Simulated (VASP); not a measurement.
# Ta2O5 (I-42m) in VASP: single point with r2SCAN

Aim: the single point of Ta2O5 with r2SCAN.

Program: VASP 6.6.1. These are calculated values, not measurements. Logs are shortened: lines on timing, memory, paths and dates and some standing lists are left out, and cuts for length are marked.

### 1 The cell of the first run

Symmetry: I-42m, No. 121, tetragonal system. The conventional cell has a = 5.247 Å, b = 5.247 Å, c = 9.551 Å, α = 90.00°, β = 90.00°, γ = 90.00°. Ta (site symmetry 2mm) has 5 O at 1.89 to 2.01 Å within 2.5 Å. Within 2.5 Å of O (site symmetry -42m) lie 2 Ta at 1.92 Å. O (site symmetry m) has 2 Ta at 1.89 to 2.01 Å within 2.5 Å.

### 2 Single point, r2SCAN

Contents of POSCAR:

```
Ta2O5
1.0
   -2.6235558931      2.6235558931      4.7757106043
    2.6235558931     -2.6235558931      4.7757106043
    2.6235558931      2.6235558931     -4.7757106043
Ta O
2 5
Direct
    0.2005580068      0.2005580068      0.0000000000
    0.7994420760      0.7994420760      0.0000000000
    0.0000000000      0.0000000000      0.0000000000
    0.5166011700      0.0587626298      0.0000000000
    0.0587626298      0.5166011700      0.0000000000
   -0.0587626298     -0.0587626298      0.4578385401
    0.4833987872      0.4833987872      0.5421615006
```

Contents of INCAR.step1:

```
SYSTEM = Ta2O5
ALGO     = Normal         ! electronic algorithm
EDIFF    = 1E-5           ! SCF threshold, eV
ENCUT    = 580            ! plane-wave cutoff, eV
GGA      = PE             ! functional
GGA_COMPAT= .False.      
ISMEAR   = 0              ! smearing method
LASPH    = .True.         ! aspherical terms in the spheres
LCHARG   = .False.        ! write CHGCAR
LREAL    = .False.        ! projectors in reciprocal space
LWAVE    = .True.         ! write WAVECAR
NBANDS   = 35             ! bands
NELM     = 120            ! most SCF steps
PREC     = Accurate       ! precision mode
SIGMA    = 0.05           ! smearing width, eV
```

Contents of INCAR.step2:

```
SYSTEM = Ta2O5
ALGO     = Normal         ! electronic algorithm
EDIFF    = 1E-6           ! SCF threshold, eV
ENCUT    = 580            ! plane-wave cutoff, eV
GGA_COMPAT= .False.      
ISIF     = 2              ! what is computed and relaxed
ISMEAR   = 0              ! smearing method
ISTART   = 1            
LASPH    = .True.         ! aspherical terms in the spheres
LCHARG   = .False.        ! write CHGCAR
LMIXTAU  = .True.       
LREAL    = .False.        ! projectors in reciprocal space
LWAVE    = .False.        ! write WAVECAR
METAGGA  = R2SCAN         ! meta-GGA
NBANDS   = 35             ! bands
NELM     = 120            ! most SCF steps
PREC     = Accurate       ! precision mode
SIGMA    = 0.05           ! smearing width, eV
```

Contents of KPOINTS:

```
k-points
0
Gamma
  8 8 8
  0 0 0
```

Potentials or basis: VASP PAW PBE potentials, release 64 (Ta_pv, O).

Command:

```sh
cat potpaw_PBE.64/Ta_pv/POTCAR potpaw_PBE.64/O/POTCAR > POTCAR
cp INCAR.step1 INCAR
mpirun -np 1 vasp_std > vasp.out
cp INCAR.step2 INCAR
mpirun -np 1 vasp_std > vasp.out
```

OUTCAR:

```text
SYSTEM = Ta2O5
   EDIFF = 1E-6
   ENCUT = 580
   ISIF = 2
   ISMEAR = 0
   ISTART = 1
   LASPH = .True.
   LREAL = .False.
   METAGGA = R2SCAN
   NELM = 120
   PREC = Accurate

 ion  position               nearest neighbor table
   1  0.201  0.201  0.000-   4 1.89   5 1.89   3 1.92   6 2.01   7 2.01
   2  0.799  0.799  0.000-   6 1.89   7 1.89   3 1.92   4 2.01   5 2.01
   3  0.000  0.000  0.000-   2 1.92   1 1.92
   4  0.517  0.059  0.000-   1 1.89   2 2.01
   5  0.059  0.517  0.000-   1 1.89   2 2.01
   6  0.941  0.941  0.458-   2 1.89   1 2.01
   7  0.483  0.483  0.542-   2 1.89   1 2.01

  LATTYP: Found a body centered tetragonal cell.
 ALAT       =     5.2471117862
 C/A-ratio  =     1.8203197488

  Lattice vectors:

 A1 = (  -2.6235558931,   2.6235558931,   4.7757106043)
 A2 = (   2.6235558931,  -2.6235558931,   4.7757106043)
 A3 = (   2.6235558931,   2.6235558931,  -4.7757106043)

Analysis of symmetry for initial positions (statically):
=====================================================================
 Subroutine PRICEL returns:
 Original cell was already a primitive cell.

 Routine SETGRP: Setting up the symmetry group for a
 body centered tetragonal supercell.

 Subroutine GETGRP returns: Found  8 space group operations
 (whereof  8 operations were pure point group operations)
 out of a pool of 16 trial point group operations.

The static configuration has the point symmetry D_2d.

Analysis of symmetry for dynamics (positions and initial velocities):
=====================================================================
 Subroutine PRICEL returns:
 Original cell was already a primitive cell.

 Routine SETGRP: Setting up the symmetry group for a
 body centered tetragonal supercell.

 Subroutine GETGRP returns: Found  8 space group operations
 (whereof  8 operations were pure point group operations)
 out of a pool of 16 trial point group operations.

The dynamic configuration has the point symmetry D_2d.

 Subroutine INISYM returns: Found  8 space group operations
 (whereof  8 operations are pure point group operations),
 and found     1 'primitive' translations

----------------------------------------------------------------------------------------

                                     Primitive cell

  volume of cell :     131.4857

  direct lattice vectors                    reciprocal lattice vectors
    -2.623555893  2.623555893  4.775710604     0.000000000  0.190581036  0.104696461
     2.623555893 -2.623555893  4.775710604     0.190581036  0.000000000  0.104696461
     2.623555893  2.623555893 -4.775710604     0.190581036  0.190581036  0.000000000

  length of vectors
     6.047603064  6.047603064  6.047603064     0.217445350  0.217445350  0.269522286

  position of ions in fractional coordinates (direct lattice)
     0.200558007  0.200558007  0.000000000
     0.799442076  0.799442076  0.000000000
     0.000000000  0.000000000  0.000000000
     0.516601170  0.058762630  0.000000000
     0.058762630  0.516601170  0.000000000
     0.941237370  0.941237370  0.457838540
     0.483398787  0.483398787  0.542161501

  ion indices of the primitive-cell ions
   primitive index   ion index
                 1           1
                 2           2
                 3           3
                 4           4
                 5           5
                 6           6
                 7           7

----------------------------------------------------------------------------------------

 KPOINTS: k-points

Automatic generation of k-mesh.
 Grid dimensions read from file:
 generate k-points for:    8    8    8

 Generating k-lattice:

  Cartesian coordinates                     Fractional coordinates (reciprocal lattice)
     0.000000000  0.023822629  0.013087058     0.125000000  0.000000000 -0.000000000
     0.023822629  0.000000000  0.013087058     0.000000000  0.125000000 -0.000000000
     0.023822629  0.023822629  0.000000000     0.000000000  0.000000000  0.125000000

  Length of vectors
     0.027180669  0.027180669  0.033690286

  Shift w.r.t. Gamma in fractional coordinates (k-lattice)
     0.000000000  0.000000000  0.000000000

 Subroutine IBZKPT returns following result:
 ===========================================

 Found     59 irreducible k-points:

 Following reciprocal coordinates:
            Coordinates               Weight
  0.000000  0.000000  0.000000      1.000000
  0.125000  0.000000 -0.000000      8.000000
  0.250000  0.000000 -0.000000      8.000000
  0.375000  0.000000 -0.000000      8.000000
  0.500000  0.000000 -0.000000      4.000000
  0.125000  0.125000 -0.000000      8.000000
[... 16 lines left out ...]
  0.250000  0.125000  0.125000     16.000000
  0.375000  0.125000  0.125000      8.000000
 [... further k-points ...]
   k-points           NKPTS =     59   k-points in BZ     NKDIM =     59   number of bands    NBANDS=     35
   number of dos      NEDOS =    301   number of ions     NIONS =      7
   total plane-waves  NPLWV = 110592
   dimension x,y,z NGX =    48 NGY =   48 NGZ =   48
   dimension x,y,z NGXF=    96 NGYF=   96 NGZF=   96
   ions per type =               2   5
   NGX,Y,Z   is equivalent  to a cutoff of  13.19, 13.19, 13.19 a.u.
   NGXF,Y,Z  is equivalent  to a cutoff of  26.39, 26.39, 26.39 a.u.
 SYSTEM =  Ta2O5
   PREC   = accura    normal or accurate (medium, high low for compatibility)
   ISTART =      1    job   : 0-new  1-cont  2-samecut
   ICHARG =      0    charge: 1-file 2-atom 10-const
   ISPIN  =      1    spin polarized calculation?
   LNONCOLLINEAR =      F non collinear calculations
   LSORBIT =      F    spin-orbit coupling
   LASPH  =      T    aspherical Exc in radial PAW
   ENCUT  =  580.0 eV  42.63 Ry    6.53 a.u.  11.88 11.88 11.88*2*pi/ulx,y,z
   NELM   =    120;   NELMIN=  2; NELMDL=  0     # of ELM steps
   EDIFF  = 0.1E-05   stopping-criterion for ELM
   LREAL  =      F    real-space projection
   EDIFFG = 0.1E-04   stopping-criterion for IOM
   NSW    =      0    number of steps for IOM
   IBRION =     -1    ionic relax: 0-MD 1-quasi-New 2-CG
   NFREE  =      0    steps in history (QN), initial steepest desc. (CG)
   ISIF   =      2    stress and relaxation
   ISYM   =      2    0-nonsym 1-usesym 2-fastsym
   POTIM  = 0.5000    time-step for ionic-motion
   TEBEG  =    0.0;   TEEND  =   0.0 temperature during run
   PSTRESS=    0.0 pullay stress
   NELECT =      52.0000    total number of electrons
   NUPDOWN=      -1.0000    fix difference up-down
   EMIN   =  10.00;   EMAX   =-10.00  energy-range for DOS
   EFERMI =   0.00;   METHOD = LEGACY
   ISMEAR =     0;   SIGMA  =   0.05  broadening in eV -4-tet -1-fermi 0-gaus
   EFERMI_NEDOS =   21; number of points for ismear=-14 and -15
   IALGO  =     38    algorithm
   IMIX   =      4    mixing-type and parameters
     AMIX     =   0.40;   BMIX     =  1.00
     AMIX_MAG =   1.60;   BMIX_MAG =  1.00
  volume/ion in A,a.u.               =      18.78       126.76
  Fermi-wavevector in a.u.,A,eV,Ry     =   1.201664  2.270816 19.646765  1.443996
  Thomas-Fermi vector in A             =   2.337467
   LORBIT       =      0    0 simple, 1 ext, 2 COOP (PROOUT), +10 PAW based schemes
   METAGGA = R2SCAN    functional components
   LHFCALC =     F    Hartree Fock is set to
   AEXX    =    0.0000 exact exchange contribution
   IVDW    =     0    specifies the selected vdW correction
   LEPSILON=     F    determine dielectric tensor
   LRPA    =     F    only Hartree local field effects (RPA)
 non-spin polarized calculation
 Gauss-broadening in eV      SIGMA  =   0.05
  energy-cutoff  :      580.00
  volume of cell :      131.49
 maximum number of plane-waves:      4200
   NGX = 23   NGY = 23   NGZ = 23

 number of electron      51.9999997 magnetization

 Free energy of the ion-electron system (eV)
  ---------------------------------------------------
  ext. energy  EPLUGINS =         0.00000000
  ---------------------------------------------------
  free energy    TOTEN  =      -147.70617214 eV

  energy without entropy =     -147.70617214  energy(sigma->0) =     -147.70617214

 E-fermi :  -0.9733     XC(G=0):  -8.7131

 val. band max:       -1.1810861328   @ k =   0.5000   0.5000   0.5000
 cond. band min:       1.5771414839   @ k =   0.0000   0.0000   0.0000
 fundamental gap:      2.7582276167
 Fermi energy:        -0.9732982826

 k-point     1 :       0.0000    0.0000    0.0000
  band No.  band energies     occupation
      1     -37.0208      2.00000
      2     -36.9290      2.00000
      3     -36.8918      2.00000
      4     -36.8918      2.00000
      5     -36.7360      2.00000
      6     -36.7360      2.00000
[... 27 lines left out ...]
     34       5.6763      0.00000
     35       6.1953      0.00000

 k-point     2 :       0.1250    0.0000   -0.0000
  band No.  band energies     occupation
      1     -37.0208      2.00000
      2     -36.9310      2.00000
      3     -36.8883      2.00000
      4     -36.8870      2.00000
      5     -36.7394      2.00000
      6     -36.7393      2.00000
[... 27 lines left out ...]
     34       5.5877      0.00000
     35       6.4030      0.00000

 k-point     3 :       0.2500    0.0000   -0.0000
  band No.  band energies     occupation
      1     -37.0208      2.00000
      2     -36.9343      2.00000
      3     -36.8789      2.00000
      4     -36.8763      2.00000
      5     -36.7485      2.00000
      6     -36.7481      2.00000
[... 27 lines left out ...]
     34       5.3352      0.00000
     35       6.4847      0.00000
[... 723 lines left out ...]
 k-point    23 :       0.2500    0.1250    0.1250
  band No.  band energies     occupation
      1     -37.0199      2.00000
      2     -36.9345      2.00000
      3     -36.8914      2.00000
      4     -36.8693      2.00000
      5     -36.7565      2.00000
      6     -36.7363      2.00000
[... 27 lines left out ...]
     34       5.6064      0.00000
     35       6.3780      0.00000

 k-point    24 :       0.3750    0.1250    0.1250
  band No.  band energies     occupation
      1     -37.0196      2.00000
      2     -36.9352      2.00000
      3     -36.8820      2.00000
      4     -36.8808      2.00000
      5     -36.7454      2.00000
      6     -36.7449      2.00000
[... 27 lines left out ...]
     34       5.7825      0.00000
     35       6.6995      0.00000

 [... further k-points ...]

------------------------ aborting loop because EDIFF is reached ----------------------------------------

  FORCE on cell =-STRESS in cart. coord.  units (eV):
  Direction    XX          YY          ZZ          XY          YZ          ZX
  --------------------------------------------------------------------------------------
  -------------------------------------------------------------------------------------
  Total       -6.0353745     -6.0353745     -3.2265176      0.0000000      0.0000000      0.0000000
  in kB      -73.5421248    -73.5421248    -39.3156978      0.0000000      0.0000000      0.0000000
  external PRESSURE =     -62.1333158 kB  Pullay stress =       0.0000000 kB

 VOLUME and BASIS-vectors are now :
 -----------------------------------------------------------------------------
  energy-cutoff  :      580.00
  volume of cell :      131.49
      direct lattice vectors                 reciprocal lattice vectors
    -2.623555893  2.623555893  4.775710604     0.000000000  0.190581036  0.104696461
     2.623555893 -2.623555893  4.775710604     0.190581036  0.000000000  0.104696461
     2.623555893  2.623555893 -4.775710604     0.190581036  0.190581036  0.000000000

 POSITION                                       TOTAL-FORCE (eV/Angst)
 -----------------------------------------------------------------------------------
      0.00000      0.00000      1.91561         0.000000     -0.000000     -0.033357
      0.00000      0.00000      7.63581         0.000000     -0.000000      0.033357
      0.00000      0.00000      0.00000         0.000000     -0.000000     -0.000000
     -1.20117      1.20117      2.74777        -0.055903      0.055903      0.069937
      1.20117     -1.20117      2.74777         0.055903     -0.055903      0.069937
      1.20116      1.20116      6.80365         0.055903      0.055903     -0.069937
      1.42239      1.42239      2.02794        -0.055903     -0.055903     -0.069937
 -----------------------------------------------------------------------------------
    total drift:                               -0.000169     -0.000169      0.000555

  FREE ENERGIE OF THE ION-ELECTRON SYSTEM (eV)
  ---------------------------------------------------
  free  energy   TOTEN  =      -147.7061721427 eV

  energy  without entropy=     -147.7061721427  energy(sigma->0) =     -147.70617214
```

Run time: 46 min. Hardware: 1 thread of Intel Xeon 8259CL, shared host; peak memory 0.52 GiB.

Results:

- Free energy: -147.7062 eV
- Pressure: -6.2 GPa
- Largest force: 0.106 eV/Å
- Band gap on the k mesh: 2.76 eV (least direct gap 2.78 eV)

Forces in eV/Å, atoms in the order of the input:
```
Ta   0.000  0.000 -0.033
Ta   0.000  0.000  0.033
O    0.000  0.000  0.000
O   -0.056  0.056  0.070
O    0.056 -0.056  0.070
O    0.056  0.056 -0.070
O   -0.056 -0.056 -0.070
```

Levels at points of the mesh, in eV from the valence-band top:
```csv
k point,band 22,band 23,band 24,band 25,band 26,band 27,band 28,band 29,band 30,band 31
"(0.00, 0.00, 0.00)",-1.72,-1.72,-0.88,-0.88,-0.02,2.76,4.35,4.35,4.65,5.40
"(0.50, 0.00, 0.00)",-1.96,-1.46,-1.36,-0.56,-0.52,3.66,3.69,4.86,5.18,5.36
"(0.50, 0.50, 0.00)",-2.18,-1.92,-1.88,-1.04,-1.01,4.04,4.68,5.30,5.33,5.37
"(0.50, 0.50, 0.50)",-1.48,-1.48,-0.98,-0.98,0.00,2.87,4.60,4.60,5.68,6.47
```

Caveat: the cell stands under tension; the PAW data sets were made with another functional, which shifts forces and pressure a little; spin-orbit coupling is left out, which moves the levels of the heavy elements. A k mesh can miss the band edges.
